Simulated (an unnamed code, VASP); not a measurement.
# GaPO4 in two plane-wave programs, part 3 of 3

Wanted: the spread between two codes on one cell, functional and k mesh. The cell is taken from a series of runs on this material, whose earlier steps may have relaxed, scaled, displaced or heated it; both programs get it as it stands.

VASP 6.6.1 and the unnamed code.

So far: The starting structure; the unnamed code: relaxation of cell and atoms, BLYP with D3(BJ); VASP: relaxation of cell and atoms, BLYP with D3(BJ); Comparison; the unnamed code: relaxation of cell and atoms, PBE with D3(BJ).

## 6. VASP: relaxation of cell and atoms, PBE with D3(BJ)

Level of this step: PBE with D3(BJ); plane waves and PAW (Ga_d, P, O) (VASP).

The same cell, functional, mesh and smearing now go to VASP, with its own data sets.

Input file INCAR:

```
SYSTEM = GaPO4
PREC = Accurate
ENCUT = 600
EDIFF = 1E-07
NELM = 120
ISMEAR = 0
SIGMA = 0.02
LREAL = .FALSE.
ALGO = Normal
GGA = PE
IVDW = 12
NBANDS = 81
LORBIT = 11
LWAVE = .FALSE.
LCHARG = .FALSE.
ISIF = 3
IBRION = 2
NSW = 80
EDIFFG = -0.005
LASPH = .TRUE.
GGA_COMPAT = .FALSE.
NELMIN = 4
EFERMI = MIDGAP
KPAR = 4
```

Input file POSCAR:

```
GaPO4
1.0
    4.8990000000      0.0000000000      0.0000000000
   -2.4495000000      4.2426580000      0.0000000000
    0.0000000000      0.0000000000     11.0340000000
Ga P O
3 3 12
Direct
    0.4564999294      0.0000000904      0.3333333333
    0.9999999320      0.4565000879      0.6666666667
    0.5434999345      0.5435000930      1.0000000000
    0.4557999096      0.0000000904      0.8333333333
    0.9999999320      0.4558000681      0.1666666667
    0.5441999543      0.5442001128      0.5000000000
    0.4068999314      0.3169000962      0.3927999819
    0.6830999262      0.0900000842      0.7261333152
    0.9099999382      0.5931000910      0.0594666485
    0.3168999377      0.4069000899      0.6072000181
    0.0899999257      0.6831000847      0.2738666848
    0.5930999325      0.9100000967      0.9405333515
    0.4086999560      0.2714001113      0.8722999819
    0.7285999111      0.1373000937      0.2056333152
    0.8626999287      0.5913000664      0.5389666485
    0.2713999528      0.4087001145      0.1277000181
    0.1372999352      0.7286000696      0.7943666848
    0.5912999079      0.8627000872      0.4610333515
```

Input file KPOINTS:

```
Automatic mesh
0
Gamma
6 6 2
0 0 0
```

Potentials, in the order of the species: Ga_d, P and O (PBE family, release 64).

Launch:

```
$ mpirun -np 4 vasp_std
```

Numbers of over 12 decimals in the logs are rounded to 6 here.

The log of the run:

```text
[banner, memory and clock lines left out]
running    4 mpi-ranks, on    1 nodes
[...]
[... a notice as in an earlier step ...]

 LDA part: xc-table for (Slater+PW92), standard interpolation
 POSCAR, INCAR and KPOINTS ok, starting setup
[...]
entering main loop
       N       E                     dE             d eps       ncg     rms          rms(c)
DAV:   1     0.194206669410E+04    0.19421E+04   -0.61537E+04  2820   0.233E+03
DAV:   2     0.283933618121E+03   -0.16581E+04   -0.15108E+04  2556   0.752E+02
DAV:   3    -0.107014667810E+03   -0.39095E+03   -0.38114E+03  2680   0.258E+02
DAV:   4    -0.138738991402E+03   -0.31724E+02   -0.31389E+02  2904   0.818E+01
[...]
DAV:  15    -0.122104391926E+03   -0.18743E-05   -0.27551E-06  3176   0.184E-02    0.540E-03
DAV:  16    -0.122104391840E+03    0.85820E-07   -0.10852E-06  2940   0.106E-02    0.881E-04
DAV:  17    -0.122104391816E+03    0.24011E-07   -0.25746E-07  2280   0.341E-03
   1 F= -.12471301E+03 E0= -.12471301E+03  d E =-.124713E+03
[... from here on, the cycles between the ionic steps are left out ...]
   2 F= -.12431568E+03 E0= -.12431568E+03  d E =0.397334E+00
  25 F= -.12488170E+03 E0= -.12488170E+03  d E =-.794636E-04
  26 F= -.12488176E+03 E0= -.12488176E+03  d E =-.605445E-04
  27 F= -.12488182E+03 E0= -.12488182E+03  d E =-.122043E-03
  28 F= -.12488186E+03 E0= -.12488186E+03  d E =-.428146E-04
  29 F= -.12488186E+03 E0= -.12488186E+03  d E =-.427749E-04
  30 F= -.12488191E+03 E0= -.12488191E+03  d E =-.431598E-04
  31 F= -.12488198E+03 E0= -.12488198E+03  d E =-.112650E-03
  32 F= -.12488202E+03 E0= -.12488202E+03  d E =-.423219E-04
  33 F= -.12488202E+03 E0= -.12488202E+03  d E =-.471002E-04
  34 F= -.12488204E+03 E0= -.12488204E+03  d E =-.200893E-04
  35 F= -.12488204E+03 E0= -.12488204E+03  d E =-.202734E-04
  36 F= -.12488205E+03 E0= -.12488205E+03  d E =-.930052E-05
 trial-energy change:   -0.000009  1 .order   -0.000009   -0.000014   -0.000005
 step:   0.6508(harm=  0.6508)  dis= 0.00024  next Energy=  -124.882053 (dE=-0.105E-04)
 reached required accuracy - stopping structural energy minimisation
```

Parts of OUTCAR (step 6):

```text
 Edisp (eV)   -2.58476

 Edisp (eV)   -2.58485

  Total      -0.02731    -0.02731     0.00145     0.00000     0.00000    -0.00000
  in kB      -0.18896    -0.18896     0.01003     0.00000     0.00000    -0.00000
  external pressure =       -0.12 kB  Pullay stress =        0.00 kB

 POSITION                                       TOTAL-FORCE (eV/Angst)
 -----------------------------------------------------------------------------------
      2.22481      0.00000      3.71014        -0.001114      0.000000     -0.000000
      3.78845      1.92674      7.42027         0.000557     -0.000965     -0.000000
      1.33802      2.31753     -0.00000         0.000557      0.000965     -0.000000
      2.22256      0.00000      9.27534         0.004931      0.000000     -0.000000
      3.78958      1.92479      1.85507        -0.002465      0.004270     -0.000000
      1.33915      2.31948      5.56521        -0.002465     -0.004270     -0.000000
      1.19330      1.37318      4.35131         0.002051      0.002857      0.001044
      3.11500      0.34684      8.06145        -0.003500      0.000348      0.001044
      3.04299      2.52426      0.64117         0.001449     -0.003205      0.001044
      0.59256      1.72001      6.77910         0.001449      0.003205     -0.001044
     -1.25713      2.87109      3.06896         0.002051     -0.002857     -0.001044
      0.66457      3.89743     10.48924        -0.003500     -0.000348     -0.001044
      1.30608      1.17604      9.68046        -0.002050      0.000322     -0.000287
      3.22934      0.54308      2.26018         0.000747     -0.001936     -0.000287
[...]
-----------------------------------------------------------------------------------
    total drift:                                0.005799     -0.004226     -0.000481

  FREE ENERGIE OF THE ION-ELECTRON SYSTEM (eV)
  ---------------------------------------------------
  free  energy   TOTEN  =      -124.8820519967 eV

  energy  without entropy=     -124.8820519967  energy(sigma->0) =     -124.88205200

[... 2 parts as in an earlier step ...]

[... 2 further parts left out ...]
[key lines of the parts left out:]
E-fermi :   3.0817
```

## 7. Comparison

The two programs side by side:

```
                                         quantity  unnamed   VASP  difference
                                      volume (Å³)  232.62  231.52     +0.48 %
edge a after relaxation, in the typed setting (Å)   4.910   4.901     +0.18 %
edge c after relaxation, in the typed setting (Å)  11.144  11.130     +0.12 %
```

## 8. Summary of results

| Item | Value |
| --- | --- |
| difference in edge c after relaxation, in the typed setting (relaxation of cell and atoms, BLYP with D3(BJ)) | -0.14 % |
| difference in volume (relaxation of cell and atoms, PBE with D3(BJ)) | 0.48 % |

The difference in volume is 0.48 % (relaxation of cell and atoms, PBE with D3(BJ)), within the 1.2 % picked in this series as the mark of a large difference, as far as the stopping tolerances let one tell. VASP runs on this material, other cells and data sets included, that failed, so that no pair exists: relaxation of cell and atoms, BLYP (timeout). 1 further pair of this series is not shown here. How closely two codes agree says nothing of how well the functional describes the real material.

[Lines on the potential files, build, host, timing and source positions are cut from VASP's logs without a mark.]

[Logs are printed without paths, hosts, clocks, repeated set-up lines and the standing remarks that a program may print on its own settings, such as how far it seeks lower states.]

[Hosts, paths, dates, database ids (printed as entryN), source tags and the programs' standing remarks are cut or masked in the printed files.]

[VASP runs that did not converge can be left out without a line of their own.]
